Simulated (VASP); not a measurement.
## Lattice of HgPd (Potarite) across functionals and dispersion corrections

Aim: relax HgPd (Potarite) at several levels and hold each cell against experiment. The levels: PBEsol, LDA, PBE, r2SCAN and PBEsol + D3(BJ). LASPH is on for some levels and off for others; the table marks which. The start is a cell from a database of measured crystal structures.

Main program and level: VASP 6.6.1; PBEsol; plane waves and PAW (Hg, Pd), in the first sound run; inputs show where later runs differ.

This is a report of a sequence of runs, with most program output left out.

### 1. Starting point

Before any relaxation, the start is as follows. The structure is tetragonal, space group P4/mmm (No. 123). Conventional cell: a = 3.026 Å, b = 3.026 Å, c = 3.702 Å, α = 90.00°, β = 90.00°, γ = 90.00°. Hg has 8 Pd at 2.83 Å and 4 Hg at 3.03 Å nearest. Pd has 8 Hg at 2.83 Å and 4 Pd at 3.03 Å nearest. Farther neighbours are not listed.

As a file:

```
Hg Pd
1.0
     3.02600    0.00000    0.00000
     0.00000    3.02600    0.00000
     0.00000    0.00000    3.70200
Hg Pd
1 1
Cartesian
  0.0000 0.0000 0.0000
  1.5130 1.5130 1.8510
```

### 2. Relaxation with PBEsol

Properties are meant for the cell that this level of theory prefers, so cell and atoms are relaxed first (ISIF = 3) until forces and stress are small; EDIFFG sets the threshold. PBEsol restores the gradient expansion of exchange and is tuned for the cells of solids.

Contents of INCAR:

```
SYSTEM = HgPd
PREC = Accurate
ENCUT = 520
EDIFF = 1E-06
NELM = 100
ISMEAR = -1
SIGMA = 0.05
LREAL = .FALSE.
ALGO = Normal
GGA = PS
NBANDS = 17
LORBIT = 11
LWAVE = .FALSE.
LCHARG = .FALSE.
KPAR = 2
IBRION = 2
NSW = 60
ISIF = 3
EDIFFG = -0.01
```

Contents of POSCAR:

```
HgPd
1.0
    3.0260000000      0.0000000000      0.0000000000
    0.0000000000      3.0260000000      0.0000000000
    0.0000000000      0.0000000000      3.7020000000
Hg Pd
1 1
Direct
    0.0000000000      0.0000000000      0.0000000000
    0.5000000000      0.5000000000      0.5000000000
```

Contents of KPOINTS:

```
Automatic mesh
0
Gamma
6 6 5
0 0 0
```

PAW data sets: Hg and Pd (PBE family, release 64).

On the command line:

```
> mpirun -np 2 vasp_std
```

Elapsed: 41 s, on 2 MPI ranks of AMD EPYC 7R43, shared host; peak memory 0.25 GiB.

The k-mesh is coarse for a metal. The PAW data sets were made with PBE, which is usual practice but a small mismatch for other functionals. The run keeps the 16 symmetry operations of its start, so it cannot find a distortion of lower symmetry.

Step by step:

```csv
step,energy less that of the first step (eV),largest force (eV/Å),pressure (GPa),volume (Å³)
1,0.0000,0.0000,0.71,33.90
2,0.0002,0.0000,-0.87,34.27
3,-0.0004,0.0000,-0.03,34.07
4,-0.0004,0.0000,-0.02,34.06
5,-0.0004,0.0000,0.00,34.06
6,-0.0004,0.0000,0.02,34.06
```

```
conventional cell, symmetrised  before  after  change
                         a (Å)   3.026  3.032  +0.2 %
                         b (Å)   3.026  3.032  +0.2 %
                         c (Å)   3.702  3.705  +0.1 %
              volume (Å³/atom)   16.95  17.03  +0.5 %
```

The relaxed structure:

```xyz
2
Lattice="3.0320 0.0000 0.0000 0.0000 3.0320 0.0000 0.0000 0.0000 3.7047" Properties=species:S:1:pos:R:3 pbc="T T T"
Hg    0.0000    0.0000    0.0000
Pd    1.5160    1.5160    1.8523
```

Numbers from this step:

```
electrons                       : 22
bands                           : 17
irreducible k-points            : 30
symmetry operations             : 16
free energy (TOTEN)             : -6.978 eV
energy at zero smearing         : -6.975 eV
Fermi energy                    : 6.848 eV
pressure                        : 0.01603 GPa
metallic                        : yes
SCF cycles over all ionic steps : 35
```

It ends with forces that vanish by symmetry and a pressure of 0.02 GPa. The volume lies +0.5 % from that of the database's start. The conventional cell has a = 3.032 and c = 3.705 Å.

### 3. Relaxation with LDA

This step: LDA; plane waves and PAW (Hg, Pd) (VASP 6.6.1).

LDA, the lowest rung, knows the local density alone.

Changes to INCAR since step 2:

```diff
@@ -9,3 +9,3 @@
 ALGO = Normal
-GGA = PS
+GGA = CA
 NBANDS = 17
```

POSCAR is that of step 2.

KPOINTS is that of step 2.

On the command line:

```
> mpirun -np 2 vasp_std
```

Run time: 48 s. Hardware: 2 MPI ranks; peak memory 0.23 GiB; 93 s of CPU time.

The PAW data sets were made with PBE, though LDA sets exist; this is a small mismatch.

Relaxation path:

| step | energy less that of the first step (eV) | largest force (eV/Å) | pressure (GPa) | volume (Å³) |
| --- | --- | --- | --- | --- |
| 1 | 0.0000 | 0.0000 | -3.21 | 33.90 |
| 2 | 0.0081 | 0.0000 | 5.26 | 32.26 |
| 3 | -0.0070 | 0.0000 | 0.01 | 33.22 |
| 4 | -0.0070 | 0.0000 | -0.09 | 33.23 |
| 5 | -0.0070 | 0.0000 | -0.09 | 33.23 |
| 6 | -0.0071 | 0.0000 | -0.07 | 33.23 |
| 7 | -0.0071 | 0.0000 | -0.04 | 33.22 |

| conventional cell, symmetrised | before | after | change |
| --- | --- | --- | --- |
| a (Å) | 3.026 | 3.015 | -0.4 % |
| b (Å) | 3.026 | 3.015 | -0.4 % |
| c (Å) | 3.702 | 3.656 | -1.2 % |
| volume (Å³/atom) | 16.95 | 16.61 | -2.0 % |

Final coordinates:

```
Hg Pd
1.0
     3.01455    0.00000    0.00000
     0.00000    3.01455    0.00000
     0.00000    0.00000    3.65584
Hg Pd
1 1
Direct
  0.00000 0.00000 0.00000
  0.50000 0.50000 0.50000
```

This step gave:

```
free energy (TOTEN)             : -7.999 eV
energy at zero smearing         : -7.996 eV
Fermi energy                    : 7.016 eV
pressure                        : -0.04404 GPa
SCF cycles over all ionic steps : 46
```

It ends at 16.61 Å³/atom, -2.0 % from the start, with -0.04 GPa left. The conventional cell has a = 3.015 and c = 3.656 Å.

### 4. Relaxation with PBE

This step: PBE; plane waves and PAW (Hg, Pd) (VASP 6.6.1).

PBE, the usual starting point, adds the gradient of the density.

Changes to INCAR since step 3:

```diff
@@ -9,3 +9,3 @@
 ALGO = Normal
-GGA = CA
+GGA = PE
 NBANDS = 17
```

POSCAR is that of step 3.

KPOINTS is that of step 3.

On the command line:

```
> mpirun -np 2 vasp_std
```

Wall time 50 s (2 MPI ranks); peak memory 0.26 GiB; 97 s of CPU time.

The steps of the relaxation:

| step | energy less that of the first step (eV) | largest force (eV/Å) | pressure (GPa) | volume (Å³) |
| --- | --- | --- | --- | --- |
| 1 | 0.0000 | 0.0000 | 8.88 | 33.90 |
| 2 | -0.0043 | 0.0000 | -6.24 | 38.72 |
| 3 | -0.0580 | 0.0000 | -0.07 | 36.19 |
| 4 | -0.0580 | 0.0000 | 0.08 | 36.14 |
| 5 | -0.0580 | 0.0000 | 0.06 | 36.15 |
| 6 | -0.0581 | 0.0000 | 0.09 | 36.15 |
| 7 | -0.0581 | 0.0000 | 0.11 | 36.16 |
| 8 | -0.0581 | 0.0000 | -0.26 | 36.28 |
| 9 | -0.0582 | 0.0000 | -0.01 | 36.19 |

| conventional cell, symmetrised | before | after | change |
| --- | --- | --- | --- |
| a (Å) | 3.026 | 3.083 | +1.9 % |
| b (Å) | 3.026 | 3.083 | +1.9 % |
| c (Å) | 3.702 | 3.808 | +2.9 % |
| volume (Å³/atom) | 16.95 | 18.10 | +6.8 % |

Final coordinates:

```xyz
2
Lattice="3.0827 0.0000 0.0000 0.0000 3.0827 0.0000 0.0000 0.0000 3.8085" Properties=species:S:1:pos:R:3 pbc="T T T"
Hg    0.0000    0.0000    0.0000
Pd    1.5413    1.5413    1.9042
```

It ends at 18.10 Å³/atom, +6.8 % from the start, with -0.01 GPa left. The conventional cell has a = 3.083 and c = 3.808 Å.

### 5. Relaxation with r2SCAN

This step: r2SCAN; plane waves and PAW (Hg, Pd) (VASP 6.6.1).

r2SCAN adds the kinetic-energy density, costs more than a GGA and is run with LASPH.

Changes to INCAR since step 4:

```diff
@@ -9,3 +9,4 @@
 ALGO = Normal
-GGA = PE
+METAGGA = R2SCAN
+LASPH = .TRUE.
 NBANDS = 17
```

POSCAR is that of step 4.

KPOINTS is that of step 4.

On the command line:

```
> mpirun -np 2 vasp_std
```

Run time: 4.8 min. Hardware: 2 MPI ranks; peak memory 0.26 GiB; 9.6 min of CPU time.

Relaxation path:

```
step  energy less that of the first step (eV)  largest force (eV/Å)  pressure (GPa)  volume (Å³)
   1                                   0.0000                0.0000            5.56        33.90
   2                                   0.0027                0.0000           -4.89        36.86
   3                                  -0.0229                0.0000           -0.05        35.28
   4                                  -0.0229                0.0000            0.07        35.26
   5                                  -0.0229                0.0000            0.04        35.26
   6                                  -0.0229                0.0000            0.06        35.26
   7                                  -0.0230                0.0000            0.06        35.27
```

```csv
"conventional cell, symmetrised",before,after,change
a (Å),3.026,3.058,+1.1 %
b (Å),3.026,3.058,+1.1 %
c (Å),3.702,3.771,+1.9 %
volume (Å³/atom),16.95,17.64,+4.1 %
```

The relaxed structure:

```xyz
2
Lattice="3.0582 0.0000 0.0000 0.0000 3.0582 0.0000 0.0000 0.0000 3.7714" Properties=species:S:1:pos:R:3 pbc="T T T"
Hg    0.0000    0.0000    0.0000
Pd    1.5291    1.5291    1.8857
```

It ends at 17.64 Å³/atom, +4.1 % from the start, with 0.06 GPa left. The conventional cell has a = 3.058 and c = 3.771 Å.

### 6. Relaxation with PBEsol + D3(BJ)

This step: PBEsol with D3(BJ); plane waves and PAW (Hg, Pd) (VASP 6.6.1).

A dispersion term adds the long-range attraction that semilocal functionals lack. D3 with Becke-Johnson damping keeps a finite attraction at short range.

Changes to INCAR since step 5:

```diff
@@ -9,4 +9,4 @@
 ALGO = Normal
-METAGGA = R2SCAN
-LASPH = .TRUE.
+GGA = PS
+IVDW = 12
 NBANDS = 17
```

POSCAR is that of step 5.

KPOINTS is that of step 5.

On the command line:

```
> mpirun -np 2 vasp_std
```

Wall time 49 s (2 MPI ranks); peak memory 0.27 GiB; 97 s of CPU time.

Dispersion corrections of this kind ignore metallic screening and tend to overbind metals.

It ends at 16.43 Å³/atom, -3.0 % from the start, with 0.06 GPa left. The conventional cell has a = 2.999 and c = 3.655 Å. Against plain PBEsol, the dispersion term moves a by -1.1 % and c by -1.3 %.

### 7. The cells as a table

This step: relaxed cells at several levels; plane waves and PAW (VASP 6.6.1).

Derived from the runs above.

Lengths are those of the conventional cell; cost is the wall time of each run, as given at its step, times its ranks, without the set-up around it; LASPH differs between rows, which moves results and costs too. Results by level, by row:

```csv
level,volume (Å³/atom),change from the start (%),a (Å),c (Å),cost (core minutes),LASPH
PBEsol,17.03,0.5,3.032,3.705,1.37,off
LDA,16.61,-2,3.015,3.656,1.6,off
PBE,18.1,6.8,3.083,3.808,1.67,off
r2SCAN,17.64,4.1,3.058,3.771,9.64,on
PBEsol + D3(BJ),16.43,-3,2.999,3.655,1.63,off
```

### 8. Outcome

```
volume, PBEsol          : 17.03 Å³/atom
volume, LDA             : 16.61 Å³/atom
volume, PBE             : 18.10 Å³/atom
volume, r2SCAN          : 17.64 Å³/atom
volume, PBEsol + D3(BJ) : 16.43 Å³/atom
```

**Reading.** For HgPd (Potarite) the levels give volumes between 16.43 Å³/atom (PBEsol + D3(BJ)) and 18.10 Å³/atom (PBE), a spread of 10.1 %, while the cost of the finished runs spans a factor of 7.1. Against the volume of the start, a cell from experiment, PBEsol comes nearest (+0.5 %) and PBE lies farthest (+6.8 %); thermal expansion is in that cell alone. Within 2 % of it: PBEsol and LDA. The costs hold the number of ionic steps as well as the price of the functional. Against the listed lengths the levels give a from -0.9 % to +1.9 % and c from -1.3 % to +2.9 %. Adding D3(BJ) to PBEsol changes the volume by -3.5 % (a by -1.1 % and c by -1.3 %). Pairwise corrections of the D and TS kind ignore the screening in a metal, so they may overbind here. Within 0.02 Å all end in space group P4/mmm; the runs can't lower the symmetry of the start. The k-sampling is coarse for a metal, so the Fermi level, pressures and the shape of the cell carry errors. Spin-orbit coupling is left out. LASPH is on for some levels and off for others, so differences between them are not the functional's alone. Each is a single relaxation on the plane waves of the start cell, so larger changes of volume carry a basis-set error that was not tested here. Zero-point and thermal expansion are not included.

[Lines on the potential files, build, host, timing and source positions are cut from VASP's logs without a mark.]

[Logs are printed without paths, hosts, clocks, repeated set-up lines and the standing remarks that a program may print on its own settings, such as how far it seeks lower states.]

[Hosts, paths, dates, database ids (printed as entryN), source tags and the programs' standing remarks are cut or masked in the printed files.]

[A measured line is paired with the nearest computed mode of its activity, which favours agreement.]

[In band tables of VASP the shares of atoms and orbitals are scaled to a sum of 1 inside the atoms' spheres.]
